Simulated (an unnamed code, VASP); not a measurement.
## CoSi2 in two plane-wave programs

Wanted: the spread between two codes on one cell, functional and k mesh. The cell is taken from a series of runs on this material, whose earlier steps may have relaxed, scaled, displaced or heated it; both programs get it as it stands.

Calculated with the unnamed code; plane waves, with VASP 6.6.1 beside it; PBEsol.

## (1) The starting structure

The structure is trigonal, space group R-3m (No. 166). The conventional cell has a = 3.832 Å, b = 3.832 Å, c = 9.066 Å, α = 90.00°, β = 90.00°, γ = 120.00°. Nearest to Si lie 4 Co at 2.30 to 2.33 Å. Co has 8 Si at 2.30 to 2.33 Å nearest. Farther neighbours are not listed.

Coordinates:

```cif
data_structure
_symmetry_space_group_name_H-M 'P 1'
_symmetry_Int_Tables_number 1
_cell_length_a 3.7450
_cell_length_b 3.7450
_cell_length_c 3.7450
_cell_angle_alpha 61.536
_cell_angle_beta 61.536
_cell_angle_gamma 61.536
_cell_volume 38.42
loop_
_atom_site_label
_atom_site_type_symbol
_atom_site_fract_x
_atom_site_fract_y
_atom_site_fract_z
_atom_site_occupancy
Si1 Si 0.25345 0.25345 0.25345 1
Si2 Si 0.74655 0.74655 0.74655 1
Co3 Co 0.00000 0.00000 0.00000 1
```

## (2) the unnamed code: zone-centre phonons, PBEsol

The unnamed code runs on its PAW soft_1 files.

Second derivatives magnify differences that forces hide, and they need a tight electronic threshold.

File input.yaml:

```yaml
crystal:
  lattice:
    - [-0.0616098857, 2.6477906388, 2.6477906388]
    - [2.6477906388, -0.0616098857, 2.6477906388]
    - [2.6477906388, 2.6477906388, -0.0616098857]
  atoms:
    - { symbol: Si, position: [0.2534480827, 0.2534480827, 0.2534480827] }
    - { symbol: Si, position: [0.7465519173, 0.7465519173, 0.7465519173] }
    - { symbol: Co, position: [0.0, 0.0, 0.0] }
kpoints:
  mp_grid: { grid: [16, 16, 16] }
hamiltonian:
  xc: pbesol
  pseudopotentials: { kind: paw, paw: { folder: soft_1 }, xc_functional: pbe }
scf:
  occupations: { method: methfessel_paxton, width: 0.2 }
output:
  eigenvalues: true
phonons:
  method: dfpt
```

Run with:

```bash
$ dft run input.yaml --threads 4 --pin off --max-ram 10240MiB --backend cpu --events-out ev --progress --plain --runs-dir out
```

Numbers of over 12 decimals in the logs are rounded to 6 here.

Output:

```text
Engine: dft, x86_64-unknown-linux-gnu
Pseudopotentials: kind: paw
Pseudopotential: Si, paw, valence charge 4, recommended cutoff 420 eV (normal), soft_1/Si.paw
Pseudopotential: Co, paw, valence charge 17, recommended cutoff 420 eV (normal), soft_1/Co.paw
Functional definition: PBEsol
  exchange = pbesol_x
  correlation = pbesol_c
Crystal: 3 atoms, lattice volume = 38.422 Å³
Basis set: ecut = 420 eV, 737 PW (Γ), exchange–correlation on 54×54×54 points (8 copies of the dense FFT grid, shifted against one another)
Bands: 17, of which v1, the nominal top of the filled ones, is band 13 counted from 1 (12 counted from 0)
Symmetry: 12 space group operations
k-points: 1098 of 4096 (irreducible under 2 space group operations, time reversal used)
Non-local potential: Si, projectors of the file, l = 0: 2, l = 1: 2, l = 2: 1
Non-local potential: Co, projectors of the file, l = 0: 3, l = 1: 2, l = 2: 3, l = 3: 1
PAW form: soft (Blöchl's): semilocal exchange-correlation on the pseudo side does not see the compensation charge
PAW frozen core: Si, regenerated for the run's functional, and the local potential with it (the file was generated under x = pbe(κ = 0.804, μ = 0.219515), c = pbe(β = 0.066725))
PAW frozen core: Co, regenerated for the run's functional, and the local potential with it (the file was generated under x = pbe(κ = 0.804, μ = 0.219515), c = pbe(β = 0.066725))
PAW one-centre angular grid: Si, 110 points (default); XC on 64 Gauss nodes
PAW one-centre angular grid: Co, 590 points (default); XC on 64 Gauss nodes
Initial density: superposition of atomic densities (chi_scale 0.1, normalization cell, long waves kept (reshape's long-wave potential 0.00 eV rms))
Initial wavefunctions: pseudopotential atomic-orbital guess
Functional: x = pbesol(κ = 0.804, μ = 0.123457), c = pbesol(β = 0.046)
SCF iter   1: F=—  HF=-6338.954994 eV  |F-HF|=—  |Δ(HF+E_count)|=         —  Δρ=1.41e-1  dr2=8.45e0  ethr=3.10e-3  ⟨swp⟩=5.2  Hψ=95077  notcnv=0
preconditioner: auto → Kerker (q_TF=auto, 2.540 Å⁻¹)  [metal: Δε(μ)=0.007 eV  Ē_g=8.736 eV  σ=0.200 eV  W_gap=0.03  n_scr=14 (ndim 8)  ℏωp=24.7 eV  f_vac=0.000  D(μ)=0.93/eV (n_scr^D=8)]
SCF iter   2: F=—  HF=-6338.187638 eV  |F-HF|=—  |Δ(HF+E_count)|=   7.67e-1  S|Δr|=    0.00e0  Δρ=5.95e-2  dr2=2.12e0  ethr=3.10e-3  ⟨swp⟩=2.5  Hψ=37803  notcnv=0  defer=195
SCF iter   3: F=—  HF=-6337.718711 eV  |F-HF|=—  |Δ(HF+E_count)|=   4.69e-1  S|Δr|=    0.00e0  Δρ=2.05e-2  dr2=2.30e-1  ethr=3.10e-3  ⟨swp⟩=2.1  Hψ=32575  notcnv=0  defer=195
SCF iter   4: F=—  HF=-6337.691493 eV  |F-HF|=—  |Δ(HF+E_count)|=   2.72e-2  S|Δr|=    0.00e0  Δρ=9.89e-3  dr2=2.73e-2  ethr=9.21e-4  ⟨swp⟩=1.1  Hψ=27505  notcnv=0  defer=167
SCF iter   5: F=—  HF=-6337.690509 eV  |F-HF|=—  |Δ(HF+E_count)|=   9.84e-4  S|Δr|=    0.00e0  Δρ=3.68e-3  dr2=6.52e-3  ethr=1.09e-4  ⟨swp⟩=1.1  Hψ=19163  notcnv=0  defer=162
SCF iter   6: F=—  HF=-6337.689659 eV  |F-HF|=—  |Δ(HF+E_count)|=   8.50e-4  S|Δr|=    0.00e0  Δρ=9.01e-4  dr2=5.25e-4  ethr=2.61e-5  ⟨swp⟩=1.0  Hψ=18562  notcnv=0  defer=162
SCF iter   7: F=—  HF=-6337.689646 eV  |F-HF|=—  |Δ(HF+E_count)|=   1.29e-5  S|Δr|=    0.00e0  Δρ=1.54e-4  dr2=1.55e-5  ethr=2.10e-6  ⟨swp⟩=2.1  Hψ=27159  notcnv=0  defer=162
SCF iter   8: F=—  HF=-6337.689647 eV  |F-HF|=—  |Δ(HF+E_count)|=   1.38e-6  S|Δr|=    0.00e0  Δρ=1.94e-5  dr2=2.38e-7  ethr=6.19e-8  ⟨swp⟩=2.1  Hψ=23339  notcnv=0  defer=162
SCF iter   9: F=—  HF=-6337.689646 eV  |F-HF|=—  |Δ(HF+E_count)|=   8.89e-7  S|Δr|=    0.00e0  Δρ=4.80e-6  dr2=6.55e-9  ethr=9.51e-10  ⟨swp⟩=2.0  Hψ=26869  notcnv=0  defer=162
SCF iter  10: F=—  HF=-6337.689646 eV  |F-HF|=—  |Δ(HF+E_count)|=  9.68e-10  S|Δr|=    0.00e0  Δρ=4.94e-7  dr2=8.23e-11  ethr=2.62e-11  ⟨swp⟩=2.6  Hψ=31032  notcnv=0  defer=162
SCF iter  11: F=-6337.689646 eV  HF=-6337.689646 eV  |F-HF|=9.09e-13  |Δ(HF+E_count)|=  6.37e-12  S|Δr|=    0.00e0  Δρ=1.22e-7  dr2=4.90e-12  ethr=1.00e-12  ⟨swp⟩=6.7  Hψ=86172  notcnv=0
SCF 1 converged in 11 iterations: F = -6337.689646 eV  dr2 = 4.90e-12
  greatest PAW one-centre occupation: 1.000 electrons in one spin orbital (limit 2), on the Co atom at site 2 (counted from 0), in its partial waves of l = 1
DFPT response loops at Γ: preconditioner auto → Kerker (q_TF=auto, 2.540 Å⁻¹) (partly filled bands, converged f_vac=0.000); β = 1.00, the filter's whole step (`scf.mixing.beta` (0.50) is not read by the response loops under this deck's `scf.mixing.preconditioner`; to damp them name `kerker` or `kerker_dos`, under which they read `scf.mixing.beta`, and type it under 1.00, their step now; both keys bind the ground state too); Broyden in place of MSR1
SCF converged after 11 iterations
Stability not checked: this state was not tested for a lower state beside it, because cold or Methfessel-Paxton smearing, or corrected tetrahedra, fill the levels in a way that the test cannot read (fill_not_monotonic; see scf.lower_state_search)
Free energy (F): -6337.689646 eV
Harris-Foulkes:  -6337.689646 eV  (|F-HF|=9.09e-13)
Internal energy: -6337.689706 eV  (E = F + TS)
E sigma→0 (E₀):  -6337.689661 eV
Entropy (-TS):   0.000060 eV (0.020 meV/atom)
Fermi energy:    12.753643 eV
--- Per-component energies (eV) ---
  E_band       = -285.570077
  E_kinetic    = 384.102903
  E_local      = -3911.135399  (includes V_loc(G=0)·N_el)
  E_nonlocal   = 480.675625
  E_hartree    = 1771.246557
  E_xc         = -208.032615
  E_vxc        = -220.169893  (∫ρ·V_xc dr)
  E_paw        = -2536.395525  (= ΣΔE_a)
  E_vpaw       = -561.536617  (= ΣTr[D̂ρ^β])
  E_aug_tail   = 0.000044  (compensation charges beyond the density's cutoff)
  E_ewald      = -2318.402838
  E_core_change = 0.251541  (= ΣΔE_core)
  E_smearing   = 0.000060  (= −TS)
  E_closure    = 0.000000  (closes the sum)
  Σ components = -6337.689646   (vs F -6337.689646, Δ=0.00e0)
--- Band table (eV; the first three rows and the last of 1098) ---
  k-point 0: bands = [... 9 lower, 10.8663, 13.4724, 15.9467, 15.9467, 16.0949, 16.0949, 16.3910, 16.7367]
  k-point 1: bands = [... 9 lower, 10.8496, 13.5194, 14.9645, 15.4469, 15.9313, 16.6247, 17.1255, 17.2388]
  k-point 2: bands = [... 9 lower, 10.8080, 13.3058, 14.3850, 14.8955, 15.4459, 17.1708, 17.3048, 17.9352]
  k-point 1097: bands = [... 9 lower, 11.1831, 11.1831, 12.1729, 12.1729, 14.9857, 15.9753, 15.9753, 16.9417]
--- Phonons (Γ-DFPT): 2 representative perturbations + reference, on 1098 of 4096 k-points (Σ response iterations 6) ---
  k mesh reduced under 2 symmetry operations, with k and −k counted as one. Each operation leaves every solved perturbation unchanged. A smaller set is not used because it would not reduce the number of displacements times k-points to solve
  ASR residual: 5.043e-5 → 0.000e0 eV/Å²; symmetrization residual: 5.530e-7 eV/Å²
  ASR residual per site (eV/Å²): 1.70e-5 1.70e-5 5.04e-5
  Γ frequencies (cm⁻¹): 0.00 0.00 0.00 317.25 317.25 318.71 318.71 330.05 340.25
  non-analytic LO–TO correction: not included (Born effective charges unavailable; polar crystals: no LO–TO splitting at Γ)
```

The job ended after 2.6 min (4 threads of Intel Xeon at 2.50GHz (Skylake/Cascade Lake), shared host; peak memory 2.2 GiB).

The column dr2 measures how far the density is from self-consistency, as an energy; F and HF (Harris–Foulkes) agree once it is small.

[end of part 1 of 2]

[Lines on the potential files, build, host, timing and source positions are cut from VASP's logs without a mark.]

[Logs are printed without paths, hosts, clocks, repeated set-up lines and the standing remarks that a program may print on its own settings, such as how far it seeks lower states.]

[Hosts, paths, dates, database ids (printed as entryN), source tags and the programs' standing remarks are cut or masked in the printed files.]

[VASP runs that did not converge can be left out without a line of their own.]
